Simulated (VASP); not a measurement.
# FeSe2 (Pnnm) in VASP: single point with r2SCAN+U

Aim: the single point of FeSe2 with r2SCAN+U.

Program: VASP 6.6.1. These are calculated values, not measurements. Logs are shortened: lines on timing, memory, paths and dates and some standing lists are left out, and cuts for length are marked.

**1. The cell of the first run**

The structure is orthorhombic, space group Pnnm (No. 58). The conventional cell has a = 4.789 Å, b = 5.777 Å, c = 3.579 Å, α = 90.00°, β = 90.00°, γ = 90.00°. Fe (site symmetry 2/m) has 6 Se at 2.36 to 2.38 Å within 3.1 Å. Se (site symmetry m) has 3 Fe at 2.36 to 2.38 Å and 12 Se at 2.54 to 3.58 Å within 3.6 Å.

**2. Single point, r2SCAN+U, collinear spin, antiferromagnetic start**

File POSCAR:

```
FeSe2
1.0
    4.7893000000      0.0000000000      0.0000000000
    0.0000000000      5.7775000000      0.0000000000
    0.0000000000      0.0000000000      3.5795000000
Fe Se
2 4
Direct
    0.0000000000      0.0000000000      0.0000000000
    0.5000000000      0.5000000000      0.5000000000
    0.2135000000      0.3691000000      0.0000000000
    0.7865000000      0.6309000000      0.0000000000
    0.7135000000      0.1309000000      0.5000000000
    0.2865000000      0.8691000000      0.5000000000
```

File INCAR.step1:

```
SYSTEM = FeSe2
PREC     = Accurate       ! precision mode
ENCUT    = 520            ! plane-wave cutoff, eV
ISMEAR   = -1             ! smearing method
SIGMA    = 0.02           ! smearing width, eV
LREAL    = .False.        ! projectors in reciprocal space
LASPH    = .True.         ! aspherical terms in the spheres
NELM     = 150            ! most SCF steps
ISPIN    = 2              ! spin polarisation
MAGMOM   = 4 -4 0 0 0 0   ! initial moments
LMAXMIX  = 4              ! l up to which the mixer works
LDAU     = .True.         ! DFT+U
LDAUTYPE = 2            
LDAUL    = 2 -1           ! shell
LDAUU    = 5.3 0          ! U, eV
LDAUJ    = 0 0          
NBANDS   = 33             ! bands
GGA      = PE             ! functional
ALGO     = Normal         ! electronic algorithm
EDIFF    = 1E-4           ! SCF threshold, eV
LWAVE    = .True.         ! write WAVECAR
LCHARG   = .False.        ! write CHGCAR
```

File INCAR.step2:

```
SYSTEM = FeSe2
PREC     = Accurate       ! precision mode
ENCUT    = 520            ! plane-wave cutoff, eV
EDIFF    = 1E-7           ! SCF threshold, eV
ISMEAR   = -1             ! smearing method
SIGMA    = 0.02           ! smearing width, eV
LREAL    = .False.        ! projectors in reciprocal space
LASPH    = .True.         ! aspherical terms in the spheres
NELM     = 150            ! most SCF steps
ALGO     = Normal         ! electronic algorithm
ISIF     = 2              ! what is computed and relaxed
LWAVE    = .False.        ! write WAVECAR
LCHARG   = .False.        ! write CHGCAR
ISPIN    = 2              ! spin polarisation
MAGMOM   = 4 -4 0 0 0 0   ! initial moments
LORBIT   = 11             ! projections on sites
LMAXMIX  = 4              ! l up to which the mixer works
LDAU     = .True.         ! DFT+U
LDAUTYPE = 2            
LDAUL    = 2 -1           ! shell
LDAUU    = 5.3 0          ! U, eV
LDAUJ    = 0 0          
LDAUPRINT= 1            
METAGGA  = R2SCAN         ! meta-GGA
LMIXTAU  = .True.       
NBANDS   = 33             ! bands
ISTART   = 1
```

File KPOINTS:

```
Automatic mesh
0
Gamma
  4 4 5
  0 0 0
```

Potentials or basis: VASP PAW PBE potentials, release 64 (Fe, Se).

Run with:

```
> cat potpaw_PBE.64/Fe/POTCAR potpaw_PBE.64/Se/POTCAR > POTCAR
> cp INCAR.step1 INCAR
> mpirun -np 1 vasp_std > vasp.out
> cp INCAR.step2 INCAR
> mpirun -np 1 vasp_std > vasp.out
```

OUTCAR:

```text
SYSTEM = FeSe2
   PREC = Accurate
   ENCUT = 520
   EDIFF = 1E-7
   ISMEAR = -1
   LREAL = .False.
   LASPH = .True.
   NELM = 150
   ISIF = 2
   ISPIN = 2
   LORBIT = 11
   METAGGA = R2SCAN
   ISTART = 1

 ion  position               nearest neighbor table
   1  0.000  0.000  0.000-   3 2.36   4 2.36   5 2.38   6 2.38   5 2.38   6 2.38
   2  0.500  0.500  0.500-   5 2.36   6 2.36   3 2.38   4 2.38   3 2.38   4 2.38
   3  0.214  0.369  0.000-   1 2.36   2 2.38   2 2.38   4 2.54
   4  0.786  0.631  0.000-   1 2.36   2 2.38   2 2.38   3 2.54
   5  0.714  0.131  0.500-   2 2.36   1 2.38   1 2.38   6 2.54
   6  0.286  0.869  0.500-   2 2.36   1 2.38   1 2.38   5 2.54

  LATTYP: Found a simple orthorhombic cell.
 ALAT       =     3.5795000000
 B/A-ratio  =     1.3379801648
 C/A-ratio  =     1.6140522419

  Lattice vectors:

 A1 = (   0.0000000000,   0.0000000000,   3.5795000000)
 A2 = (   4.7893000000,   0.0000000000,   0.0000000000)
 A3 = (   0.0000000000,   5.7775000000,   0.0000000000)

Analysis of symmetry for initial positions (statically):
=====================================================================
 Subroutine PRICEL returns:
 Original cell was already a primitive cell.

 Routine SETGRP: Setting up the symmetry group for a
 simple orthorhombic supercell.

 Subroutine GETGRP returns: Found  8 space group operations
 (whereof  4 operations were pure point group operations)
 out of a pool of  8 trial point group operations.

The static configuration has the point symmetry C_2h.
 The point group associated with its full space group is D_2h.

Analysis of symmetry for dynamics (positions and initial velocities):
=====================================================================
 Subroutine PRICEL returns:
 Original cell was already a primitive cell.

 Routine SETGRP: Setting up the symmetry group for a
 simple orthorhombic supercell.

 Subroutine GETGRP returns: Found  8 space group operations
 (whereof  4 operations were pure point group operations)
 out of a pool of  8 trial point group operations.

The dynamic configuration has the point symmetry C_2h.
 The point group associated with its full space group is D_2h.

Analysis of structural, dynamic, and magnetic symmetry:
[... 226 lines left out ...]
  o =  0.9623  v =  0.0000  0.0000  0.0000  0.0000  0.0000  0.5266 -0.0000 -0.8204  0.0000  0.2229      0.0000  0.0000  0.0000  0.0000  0.0000  0.0000  0.0000  0.0000  0.0000  0.0000
  o =  1.0096  v =  0.0000  0.0000  0.0000  0.0000  0.0000  0.0000  0.4173 -0.0000  0.9088  0.0000      0.0000  0.0000  0.0000  0.0000  0.0000  0.0000  0.0000  0.0000  0.0000  0.0000
  o =  1.0100  v =  0.0000  0.0000  0.0000  0.0000  0.0000 -0.6020 -0.0000 -0.5450  0.0000 -0.5836      0.0000  0.0000  0.0000  0.0000  0.0000  0.0000  0.0000  0.0000  0.0000  0.0000

 number of electron      39.9999999 magnetization       0.0000000

 Free energy of the ion-electron system (eV)
  ---------------------------------------------------
  ext. energy  EPLUGINS =         0.00000000
  ---------------------------------------------------
  free energy    TOTEN  =       -80.97903257 eV

  energy without entropy =      -80.97773866  energy(sigma->0) =      -80.97838562

 E-fermi :   6.5815     XC(G=0): -11.7330

 val. band max:        6.5334880963   @ k =   0.0000   0.2500   0.4000
 cond. band min:       6.6274934125   @ k =   0.2500   0.2500   0.0000
 fundamental gap:      0.0940053162
 Fermi energy:         6.5814511961

 spin component 1

 k-point     1 :       0.0000    0.0000    0.0000
  band No.  band energies     occupation
      1     -10.6201      1.00000
      2      -8.3328      1.00000
      3      -7.1200      1.00000
      4      -6.4985      1.00000
      5      -1.8464      1.00000
      6      -1.2311      1.00000
[... 1673 lines left out ...]
     31      14.5378      0.00000
     32      14.7673      0.00000

 [... further k-points ...]

 [bands above 32 left out]

------------------------ aborting loop because EDIFF is reached ----------------------------------------

  FORCE on cell =-STRESS in cart. coord.  units (eV):
  Direction    XX          YY          ZZ          XY          YZ          ZX
  --------------------------------------------------------------------------------------
  -------------------------------------------------------------------------------------
  Total       15.5993489     17.9702819     18.9975247      0.0000000      0.0000000      0.0000000
  in kB      252.3380202    290.6906812    307.3075557      0.0000000      0.0000000      0.0000000
  external PRESSURE =     283.4454190 kB  Pullay stress =       0.0000000 kB

 VOLUME and BASIS-vectors are now :
 -----------------------------------------------------------------------------
  energy-cutoff  :      520.00
  volume of cell :       99.05
      direct lattice vectors                 reciprocal lattice vectors
     4.789300000  0.000000000  0.000000000     0.208798781  0.000000000  0.000000000
     0.000000000  5.777500000  0.000000000     0.000000000  0.173085244  0.000000000
     0.000000000  0.000000000  3.579500000     0.000000000  0.000000000  0.279368627

 POSITION                                       TOTAL-FORCE (eV/Angst)
 -----------------------------------------------------------------------------------
      0.00000      0.00000      0.00000         0.000000     -0.000000      0.000000
      2.39465      2.88875      1.78975         0.000000     -0.000000      0.000000
      1.02252      2.13248      0.00000        -2.061338      0.647055     -0.000000
      3.76678      3.64502      0.00000         2.061338     -0.647055      0.000000
      3.41717      0.75627      1.78975        -2.061338     -0.647055      0.000000
      1.37213      5.02123      1.78975         2.061338      0.647055      0.000000
 -----------------------------------------------------------------------------------
    total drift:                                0.000000      0.000000      0.000000

  FREE ENERGIE OF THE ION-ELECTRON SYSTEM (eV)
  ---------------------------------------------------
  free  energy   TOTEN  =       -80.9790325726 eV

  energy  without entropy=      -80.9777386577  energy(sigma->0) =      -80.97838562

 total charge

# of ion       s       p       d       tot
------------------------------------------
    1        0.418   0.599   6.284   7.301
    2        0.418   0.599   6.284   7.301
    3        1.480   2.438   0.068   3.986
    4        1.480   2.438   0.068   3.986
    5        1.480   2.438   0.068   3.986
    6        1.480   2.438   0.068   3.986
--------------------------------------------------
tot          6.757  10.950  12.839  30.546

 magnetization (x)

# of ion       s       p       d       tot
------------------------------------------
    1        0.030   0.024   3.428   3.482
    2       -0.030  -0.024  -3.428  -3.482
    3       -0.004   0.010  -0.001   0.004
    4       -0.004   0.010  -0.001   0.004
    5        0.004  -0.010   0.001  -0.004
    6        0.004  -0.010   0.001  -0.004
--------------------------------------------------
tot          0.000   0.000  -0.000  -0.000
```

It took 7.5 min on 1 thread of Intel Xeon Platinum 8488C (Sapphire Rapids), shared host; peak memory 0.34 GiB.

Results:

* Free energy: -80.9790 eV
* Pressure: 28.3 GPa
* Largest force: 2.161 eV/Å
* Band gap on the k mesh: zero (filled and empty bands overlap)
* Net moment: 0.00 μB per cell
* Site moments: Fe +3.48, -3.48; Se +0.00, -0.00 (each value once) μB
* Valence electrons inside the program's atomic spheres: Fe 7.30; Se 3.99

Forces on the atoms (eV/Å):
```
Fe   0.000  0.000  0.000
Fe   0.000  0.000  0.000
Se  -2.061  0.647  0.000
Se   2.061 -0.647  0.000
Se  -2.061 -0.647  0.000
Se   2.061  0.647  0.000
```

Levels at points of the mesh, in eV from the Fermi level:
Spin up:
```
           k point  band 16  band 17  band 18  band 19  band 20  band 21  band 22  band 23  band 24  band 25
(0.00, 0.00, 0.00)    -2.66    -2.18    -1.33    -1.29    -0.10     0.91     1.87     2.38     3.09     3.82
(0.50, 0.00, 0.00)    -2.18    -2.15    -1.81    -0.31     0.09     0.77     0.84     2.44     2.47     3.17
(0.00, 0.50, 0.00)    -2.98    -2.16    -1.95    -1.51     0.54     0.76     0.77     2.08     2.56     3.87
(0.50, 0.50, 0.00)    -1.94    -1.90    -1.80    -1.78    -1.30     1.07     1.44     2.57     2.69     3.28
```
Spin down:
| k point | band 17 | band 18 | band 19 | band 20 | band 21 | band 22 | band 23 | band 24 |
| --- | --- | --- | --- | --- | --- | --- | --- | --- |
| (0.00, 0.00, 0.00) | -2.18 | -1.33 | -1.29 | -0.10 | 0.91 | 1.87 | 2.38 | 3.09 |
| (0.50, 0.00, 0.00) | -2.15 | -1.81 | -0.31 | 0.09 | 0.77 | 0.84 | 2.44 | 2.47 |
| (0.00, 0.50, 0.00) | -2.16 | -1.95 | -1.51 | 0.54 | 0.76 | 0.77 | 2.08 | 2.56 |
| (0.50, 0.50, 0.00) | -1.90 | -1.80 | -1.78 | -1.30 | 1.07 | 1.44 | 2.57 | 2.69 |

Eigenvalues of the final occupation matrices:
| site | spin | trace | eigenvalues |
| --- | --- | --- | --- |
| site 1 d | 1 | 4.87 | 0.94 0.95 0.96 1.01 1.01 |
| site 1 d | 2 | 1.44 | 0.03 0.07 0.22 0.25 0.86 |
| site 2 d | 1 | 1.44 | 0.03 0.07 0.22 0.25 0.86 |
| site 2 d | 2 | 4.87 | 0.94 0.95 0.96 1.01 1.01 |

Caveat: the cell stands under pressure; the PAW data sets were made with another functional, which shifts forces and pressure a little. The state reached can hang on the start; a lower one may exist.
